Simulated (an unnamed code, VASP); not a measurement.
# CoTe in two plane-wave programs

Wanted: the spread between two codes on one cell, functional and k mesh. The cell comes out of the VASP series on this material, whose earlier steps may have relaxed, scaled or displaced it; both programs get it as it stands.

Program: the unnamed code. Level of theory: plane waves, with VASP 6.6.1 beside it; relaxation of cell and atoms at LDA. Results are calculated unless marked as measured.

## Step 1: The starting structure

It takes space group P6_3/mmc (No. 194, hexagonal). The conventional cell has a = 3.807 Å, b = 3.807 Å, c = 5.184 Å, α = 90.00°, β = 90.00°, γ = 120.00°. Nearest to Te lie 6 Co at 2.55 Å. Nearest to Co lie 6 Te at 2.55 Å and 2 Co at 2.59 Å. Farther neighbours and most contacts between anions are not listed.

As a file:

```cif
data_structure
_symmetry_space_group_name_H-M 'P6_3/mmc'
_symmetry_Int_Tables_number 194
_cell_length_a 3.8073
_cell_length_b 3.8073
_cell_length_c 5.1837
_cell_angle_alpha 90.000
_cell_angle_beta 90.000
_cell_angle_gamma 120.000
_cell_volume 65.08
loop_
_atom_site_label
_atom_site_type_symbol
_atom_site_symmetry_multiplicity
_atom_site_Wyckoff_symbol
_atom_site_fract_x
_atom_site_fract_y
_atom_site_fract_z
_atom_site_occupancy
Te1 Te 2 c 0.66667 0.33333 0.75000 1
Co1 Co 2 a 0.00000 0.00000 0.50000 1
```

## Step 2: unnamed code: relaxation of cell and atoms, LDA

The unnamed code runs on its default PAW (the set named soft_2) files.

The relaxed volume is the usual yardstick between codes: its relative difference is about their pressure difference at one cell divided by the bulk modulus.

The input, input.yaml:

```yaml
crystal:
  lattice:
    - [3.8073442873, 0.0, 0.0]
    - [-1.9036721436, 3.2972568737, 0.0]
    - [0.0, 0.0, 5.1837461044]
  atoms:
    - { symbol: Te, position: [0.6666666667, 0.3333333333, 0.75] }
    - { symbol: Te, position: [0.3333333333, 0.6666666667, 0.25] }
    - { symbol: Co, position: [0.0, 0.0, 0.5], spin: 2.0 }
    - { symbol: Co, position: [0.0, 0.0, 0.0], spin: -2.0 }
hamiltonian:
  xc: lda
  pseudopotentials: { kind: paw }
magnetization:
  spin_polarized: true
kpoints:
  mp_grid: { grid: [6, 6, 4] }
scf:
  occupations: { method: gaussian, width: 0.03 }
relax:
  f_tol: 0.01
  max_steps: 60
  cell: { stress_tol: 0.05 }
output:
  forces: true
  stress: true
  write_density: true
  write_potential: true
  elf: true
  volumetric_format: npy
```

Command:

```console
$ dft run input.yaml --threads 4 --pin off --max-ram 9216MiB --backend cpu --events-out ev --progress --plain --runs-dir out
```

Numbers of over 12 decimals in the logs are rounded to 6 here.

Log:

```text
Engine: dft, aarch64-unknown-linux-gnu
Pseudopotentials: kind: paw
Pseudopotential: Te, paw, valence charge 16, recommended cutoff 420 eV (normal), Te.paw
Pseudopotential: Co, paw, valence charge 17, recommended cutoff 420 eV (normal), Co.paw
Functional definition: SPW92
  exchange = slater_x
  correlation = pw_c
Crystal: 4 atoms, lattice volume = 65.076 Å³
Basis set: ecut = 420 eV, 1265 PW (Γ)
Bands: 42, of which v1, the nominal top of the filled ones, is band 33 counted from 1 (32 counted from 0)
Symmetry: 12 space group operations
Space group: P-3m1 (ITA 164), of the structure as read, at distance tolerance 4.0e-5 Å
Magnetic group: BNS 194.269 (UNI 1499), of the structure as read, at distance tolerance 4.0e-5 Å
k-points: 24 of 144
Non-local potential: Te, projectors of the file, l = 0: 2, l = 1: 2, l = 2: 2, l = 3: 2
Non-local potential: Co, projectors of the file, l = 0: 3, l = 1: 2, l = 2: 3, l = 3: 1
PAW form: soft (Blöchl's): semilocal exchange-correlation on the pseudo side does not see the compensation charge
PAW frozen core: Te, regenerated for the run's functional, and the local potential with it (the file was generated under x = pbe(κ = 0.804, μ = 0.219515), c = pbe(β = 0.066725))
PAW frozen core: Co, regenerated for the run's functional, and the local potential with it (the file was generated under x = pbe(κ = 0.804, μ = 0.219515), c = pbe(β = 0.066725))
PAW one-centre angular grid: Te, 590 points (default); XC on 64 Gauss nodes
PAW one-centre angular grid: Co, 590 points (default); XC on 64 Gauss nodes
Initial density: superposition of atomic densities (chi_scale 0.1, normalization cell)
Starting moments: Σ|m| = 4 μB on 2 of 4 sites
Starting magnetic order: altermagnet, g-wave, bulk spin-momentum locking; spin-degenerate planes through Γ normal to [0 0 1], [1 -1 0], [1 2 0], [2 1 0] of the run's lattice
Initial wavefunctions: pseudopotential atomic-orbital guess
Functional: x = slater, c = lda
iter 1 solved again at ethr=1.78e-3 eV; its pass at ethr=3.10e-3 eV (dr2=1.18e0 eV) is discarded
SCF iter   1: F=—  HF=-23775.274996 eV  |F-HF|=—  |Δ(HF+E_count)|=         —  Δρ=3.45e-2 (↑3.45e-2 ↓3.45e-2)  dr2=1.18e0  dr2_m=4.88e-1  M=0.001 μB ∫|m|=3.137 μB  β_m=0.30  ethr=1.78e-3  ⟨swp⟩=1.1  Hψ=10198  notcnv=0
Mixer restart at iter 1: flushing history
preconditioner: auto → Resta (q_TF=auto, 2.735 Å⁻¹)  ε∞=8.9  [insulator: Δε(μ)=0.046 eV  Ē_g=8.966 eV  σ=0.030 eV  W_gap=0.60  n_scr=22 (ndim 8)  ℏωp=25.2 eV  f_vac=0.000  D(μ)=6.53/eV (n_scr^D=96)  ε∞_Penn≈8.9]
spin=Collinear: Resta preconditioning applied to the charge; magnetization (m = ρ↑ − ρ↓) channel mixes plain (no charge-response kernel on spin).
SCF iter   2: F=—  HF=-23776.839924 eV  |F-HF|=—  |Δ(HF+E_count)|=    1.56e0  Δρ=3.57e-2 (↑3.57e-2 ↓3.57e-2)  dr2=1.36e0  dr2_m=5.67e-1  M=-0.000 μB ∫|m|=2.877 μB  β_m=0.65  ethr=1.78e-3  ⟨swp⟩=2.0  Hψ=2442  notcnv=0  defer=2
preconditioner: auto → Kerker (q_TF=auto, 2.735 Å⁻¹)  [metal: Δε(μ)=0.011 eV  Ē_g=8.995 eV  σ=0.030 eV  W_gap=0.21  n_scr=22 (ndim 8)  ℏωp=25.2 eV  f_vac=0.000  D(μ)=7.10/eV (n_scr^D=96)]
spin=Collinear: Kerker preconditioning applied to the charge; magnetization (m = ρ↑ − ρ↓) channel mixes plain (no charge-response kernel on spin).
SCF iter   3: F=—  HF=-23779.205413 eV  |F-HF|=—  |Δ(HF+E_count)|=    2.37e0  Δρ=3.91e-2 (↑3.91e-2 ↓3.91e-2)  dr2=1.53e0  dr2_m=7.22e-1  M=-0.000 μB ∫|m|=2.390 μB  β_m=0.37  ethr=1.78e-3  ⟨swp⟩=2.1  Hψ=2931  notcnv=0  defer=116
SCF iter   4: F=—  HF=-23779.611272 eV  |F-HF|=—  |Δ(HF+E_count)|=   4.06e-1  Δρ=2.97e-2 (↑2.95e-2 ↓2.97e-2)  dr2=9.14e-1  dr2_m=4.16e-1  M=-0.000 μB ∫|m|=2.086 μB  β_m=0.31  ethr=1.78e-3  ⟨swp⟩=2.0  Hψ=2396  notcnv=0  defer=146
SCF iter   5: F=—  HF=-23780.337288 eV  |F-HF|=—  |Δ(HF+E_count)|=   7.26e-1  Δρ=2.54e-2 (↑2.54e-2 ↓2.52e-2)  dr2=6.32e-1  dr2_m=9.55e-2  M=0.001 μB ∫|m|=1.463 μB  β_m=0.95  ethr=1.39e-3  ⟨swp⟩=2.9  Hψ=3147  notcnv=0  defer=146
SCF iter   6: F=—  HF=-23780.929915 eV  |F-HF|=—  |Δ(HF+E_count)|=   5.93e-1  Δρ=3.97e-2 (↑3.97e-2 ↓3.97e-2)  dr2=3.11e0  dr2_m=2.32e-3  M=-0.003 μB ∫|m|=0.295 μB  β_m=0.98  ethr=9.57e-4  ⟨swp⟩=3.0  Hψ=3573  notcnv=0  defer=134  recentre
SCF iter   7: F=—  HF=-23780.562014 eV  |F-HF|=—  |Δ(HF+E_count)|=         —  Δρ=2.18e-2 (↑2.18e-2 ↓1.73e-2)  dr2=2.51e-1  dr2_m=1.48e-1  M=0.007 μB ∫|m|=0.157 μB  β_m=0.98  ethr=9.57e-4  ⟨swp⟩=2.8  Hψ=3157  notcnv=0  defer=140
Mixer restart at iter 7: flushing history
SCF iter   8: F=—  HF=-23780.654408 eV  |F-HF|=—  |Δ(HF+E_count)|=   9.24e-2  Δρ=2.84e-2 (↑2.59e-2 ↓2.84e-2)  dr2=1.03e0  dr2_m=6.85e-3  M=-0.002 μB ∫|m|=0.092 μB  β_m=0.56  ethr=3.81e-4  ⟨swp⟩=3.0  Hψ=4196  notcnv=0  defer=140  recentre
SCF iter   9: F=—  HF=-23780.534553 eV  |F-HF|=—  |Δ(HF+E_count)|=   1.20e-1  Δρ=1.39e-2 (↑1.39e-2 ↓9.49e-3)  dr2=1.20e-1  dr2_m=3.86e-2  M=0.004 μB ∫|m|=0.099 μB  β_m=0.68  ethr=3.81e-4  ⟨swp⟩=3.0  Hψ=4525  notcnv=0  defer=146
SCF iter  10: F=—  HF=-23780.504869 eV  |F-HF|=—  |Δ(HF+E_count)|=   2.97e-2  Δρ=3.30e-3 (↑1.48e-3 ↓3.30e-3)  dr2=1.03e-2  dr2_m=6.30e-4  M=-0.000 μB ∫|m|=0.042 μB  β_m=0.66  ethr=1.81e-4  ⟨swp⟩=2.2  Hψ=3542  notcnv=0  defer=146
[...]
SCF iter  22: F=—  HF=-23780.503785 eV  |F-HF|=—  |Δ(HF+E_count)|=   1.54e-7  Δρ=9.39e-5 (↑9.39e-5 ↓6.83e-5)  dr2=1.21e-6  dr2_m=3.48e-6  M=0.119 μB ∫|m|=0.122 μB  β_m=0.67  ethr=9.42e-10  ⟨swp⟩=2.2  Hψ=3615  notcnv=0  defer=146
SCF iter  23: F=—  HF=-23780.503785 eV  |F-HF|=—  |Δ(HF+E_count)|=   3.89e-7  Δρ=1.35e-5 (↑1.35e-5 ↓1.12e-5)  dr2=2.14e-7  dr2_m=9.56e-9  M=0.120 μB ∫|m|=0.123 μB  β_m=0.84  ethr=9.42e-10  ⟨swp⟩=2.0  Hψ=3043  notcnv=0  defer=146
SCF iter  24: F=—  HF=-23780.503785 eV  |F-HF|=—  |Δ(HF+E_count)|=   5.39e-8  Δρ=1.22e-5 (↑1.05e-5 ↓1.22e-5)  dr2=2.24e-7  dr2_m=8.90e-9  M=0.120 μB ∫|m|=0.123 μB  β_m=0.87  ethr=3.24e-10  ⟨swp⟩=1.1  Hψ=2025  notcnv=0  defer=146
SCF iter  25: F=—  HF=-23780.503785 eV  |F-HF|=—  |Δ(HF+E_count)|=   7.29e-9  Δρ=2.11e-6 (↑1.54e-6 ↓2.11e-6)  dr2=2.13e-9  dr2_m=1.72e-9  M=0.120 μB ∫|m|=0.123 μB  β_m=0.93  ethr=3.24e-10  ⟨swp⟩=2.0  Hψ=2346  notcnv=0  defer=146
SCF iter  26: F=—  HF=-23780.503785 eV  |F-HF|=—  |Δ(HF+E_count)|=  1.02e-10  Δρ=5.27e-7 (↑5.27e-7 ↓4.42e-7)  dr2=1.98e-10  dr2_m=7.95e-11  M=0.120 μB ∫|m|=0.123 μB  β_m=0.96  ethr=3.23e-12  ⟨swp⟩=2.0  Hψ=2944  notcnv=0  defer=146
SCF iter  27: F=-23780.503785 eV  HF=-23780.503785 eV  |F-HF|=1.38e-10  |Δ(HF+E_count)|=  2.18e-11  Δρ=2.61e-7 (↑2.28e-7 ↓2.61e-7)  dr2=1.41e-10  dr2_m=1.80e-12  M=0.120 μB ∫|m|=0.123 μB  ethr=1.00e-12  ⟨swp⟩=4.7  Hψ=8825  notcnv=0
at 2 of the mixer's solves, the last at iteration 16, it left a direction of its history that read negative out of its fit and stepped the other way along it
SCF 1 converged in 27 iterations: F = -23780.503785 eV  dr2 = 1.41e-10
  greatest PAW one-centre occupation: 1.002 electrons in one spin orbital (limit 2), on the Co atom at site 3 (counted from 0), in its partial waves of l = 1
relax step   1: F+E_penalty+E_count = -23780.50378511 eV  Δ(F+E_penalty+E_count) = +0.000e0 eV  max|allowed force component| = 7.971e-7 eV/Å  Δτ_max = 0.0000 Å  P = -0.045 GPa  Ω = 65.076 Å³  (27 SCF iters, dr2 threshold 1.00e-7 eV, accepted)
[...]
relax step   2: F+E_penalty+E_count = -23780.50382585 eV  Δ(F+E_penalty+E_count) = -4.074e-5 eV  max|allowed force component| = 1.903e-6 eV/Å  Δτ_max = 0.0000 Å  P = -0.003 GPa  Ω = 65.055 Å³  energy of the carried Pulay correction = +1.443e-5 eV  (8 SCF iters, dr2 threshold 5.32e-8 eV, accepted)
[...]
relax step   3: F+E_penalty+E_count = -23780.50380050 eV  Δ(F+E_penalty+E_count) = +2.534e-5 eV  max|allowed force component| = 1.068e-6 eV/Å  Δτ_max = 0.0000 Å  P = -0.003 GPa  Ω = 65.055 Å³  stress off target by 2.32e-2 GPa  SCF on the basis re-selected at this cell (its energy is not comparable with the rows above)  (10 SCF iters)
basis re-selected at this cell: Δ(F+E_penalty+E_count) = +2.534e-5 eV, ΔP = -0.000 GPa vs the last step (what re-selecting the basis moved, of the pressure what is left beyond the Pulay correction that the steps carried, after the strain that the cell walked since its last selection, with what the two solves' SCF thresholds leave and, on support functions, any second-order correction that the steps lacked; it is no m [...]
SCF converged after 10 iterations
Magnetization: 0.1252 μB (33.0626 up, 32.9374 down)
Absolute magnetization: 0.1283 μB (∫|ρ↑−ρ↓|, with the PAW one-centre terms)
Spin contamination: 0.0006 ħ² per cell (⟨S²⟩ above its minimum at these occupations)
Per-site moments (μB) at R_I (Å): [(0.00155743, 1.052561), (0.00155743, 1.052561), (0.059795, 1.052561), (0.059796, 1.052561)]
Free energy (F): -23780.503801 eV
Harris-Foulkes:  -23780.503801 eV  (|F-HF|=0.00e0)
Internal energy: -23780.501878 eV  (E = F + TS)
E sigma→0 (E₀):  -23780.502839 eV
Entropy (-TS):   -0.001923 eV (-0.481 meV/atom)
Fermi energy:    17.064493 eV
--- Per-component energies (eV) ---
  E_band       = -827.754994
  E_kinetic    = 1286.085500
  E_local      = -8357.832806  (includes V_loc(G=0)·N_el)
  E_nonlocal   = 325.409939
  E_hartree    = 4154.611293
  E_xc         = -566.988488
  E_vxc        = -624.478332  (∫ρ·V_xc dr)
  E_paw        = -11938.168011  (= ΣΔE_a)
  E_vpaw       = -1766.161529  (= ΣTr[D̂ρ^β])
  E_aug_tail   = -0.000369  (compensation charges beyond the density's cutoff)
  E_ewald      = -8685.812760
  E_core_change = 2.193824  (= ΣΔE_core)
  E_smearing   = -0.001923  (= −TS)
  E_closure    = -0.000000  (closes the sum)
  Σ components = -23780.503801   (vs F -23780.503801, Δ=0.00e0)
--- Forces (eV/Å), atoms counted from 1 ---
  atom   1  Te    -0.00000000    -0.00000000    -0.00000107
  atom   2  Te     0.00000000     0.00000000     0.00000107
  atom   3  Co    -0.00000000     0.00000000     0.00000000
  atom   4  Co     0.00000000     0.00000000     0.00000000
  max |Σ_I F_I| component: 2.31e-18 eV/Å
--- Stress (GPa, compression-positive) ---
        0.007130      -0.000000      -0.000000
       -0.000000       0.007130       0.000000
       -0.000000       0.000000      -0.023175
  P = ⅓ Tr σ = -0.0030 GPa (-0.030 kbar)
--- Band table (eV; the first three rows and the last of 48) ---
  k-point 0 ↑: bands = [... 29 lower, 16.1289, 16.2017, 16.2017, 17.5614, 18.5602, 19.3224, 19.3224, 19.3294, ... 5 higher]
  k-point 1 ↑: bands = [... 29 lower, 15.7443, 16.9303, 17.1881, 17.3191, 17.3191, 19.1514, 19.1514, 20.1045, ... 5 higher]
  k-point 2 ↑: bands = [... 29 lower, 15.2614, 16.1489, 16.1489, 18.4964, 18.4964, 18.4964, 18.4964, 21.7492, ... 5 higher]
  k-point 23 ↓: bands = [... 29 lower, 15.4568, 16.0439, 16.0439, 16.2261, 16.2261, 19.9076, 19.9076, 23.0373, ... 5 higher]
--- Relaxed structure (2 steps of the walk, 2 accepted, 1 SCFs on fresh bases) ---
  F+E_penalty+E_count = -23780.50380050 eV   max|allowed force component| = 1.068e-6 eV/Å   (the final SCF, on the basis selected at the relaxed cell)
  cell:  # Å, volume = 65.0553 Å³
    - [3.808153, -2.8873584802053926e-11, -1.2824767378991139e-19]
    - [-1.904076, 3.297957, 0]
    - [-1.746107862191378e-19, 0, 5.179921]
  atoms:
    - { symbol: Te, position: [0.666667, 0.333333, 0.750000] }
    - { symbol: Te, position: [0.333333, 0.666667, 0.250000] }
    - { symbol: Co, position: [0, 0, 0.500000] }
    - { symbol: Co, position: [0, 0, 0] }
```

It took 9 s on 4 threads of Arm Neoverse V2, shared host; peak memory 0.47 GiB.

(Part 1 of 2 ends here.)

[Lines on the potential files, build, host, timing and source positions are cut from VASP's logs without a mark.]

[Logs are printed without paths, hosts, clocks, repeated set-up lines and the standing remarks that a program may print on its own settings, such as how far it seeks lower states.]

[Hosts, paths, dates, database ids (printed as entryN), source tags and the programs' standing remarks are cut or masked in the printed files.]
